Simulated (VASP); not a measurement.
CrB4, 5 atoms in the cell. It takes space group Immm (No. 71, orthorhombic). The conventional cell has a = 2.872 Å, b = 4.748 Å, c = 5.486 Å, α = 90.00°, β = 90.00°, γ = 90.00°. Around Cr (site symmetry mmm) lie 12 B at 2.10 to 2.22 Å. B (site symmetry m) has 4 B at 1.71 to 1.85 Å as nearest neighbours. 

* Program: VASP 6.6.1
* Task: relaxation of cell and atoms
* Functional: PBEsol
* Potentials or basis: VASP PAW PBE potentials, release 64 (Cr_pv, B)
* Cutoff: 600 eV
* k mesh: 8 × 8 × 8
* Occupations: fermi-dirac, width 0.05 eV
* Spin: collinear spin, ferromagnetic start
* Starting moments: [3.0, 0.0, 0.0, 0.0, 0.0] μB
* Further INCAR settings: ALGO = Normal; EDIFF = 1e-06; IBRION = 2; EDIFFG = -0.01; NSW = 40; ISIF = 3

Potentials or basis: VASP PAW PBE potentials, release 64 (Cr_pv, B).

Command:

```console
$ cat potpaw_PBE.64/Cr_pv/POTCAR potpaw_PBE.64/B/POTCAR > POTCAR
$ mpirun -np 1 vasp_std > vasp.out
```

Hardware: 1 thread of AMD EPYC 7571, on a shared host.

**Question.** How long does it take, and how much memory?

**Answer.** It took 18 min on 1 thread of AMD EPYC 7571, with other jobs on the host, peak memory 0.26 GiB. Counts: scf iterations 56, k points 95, ion steps 8.
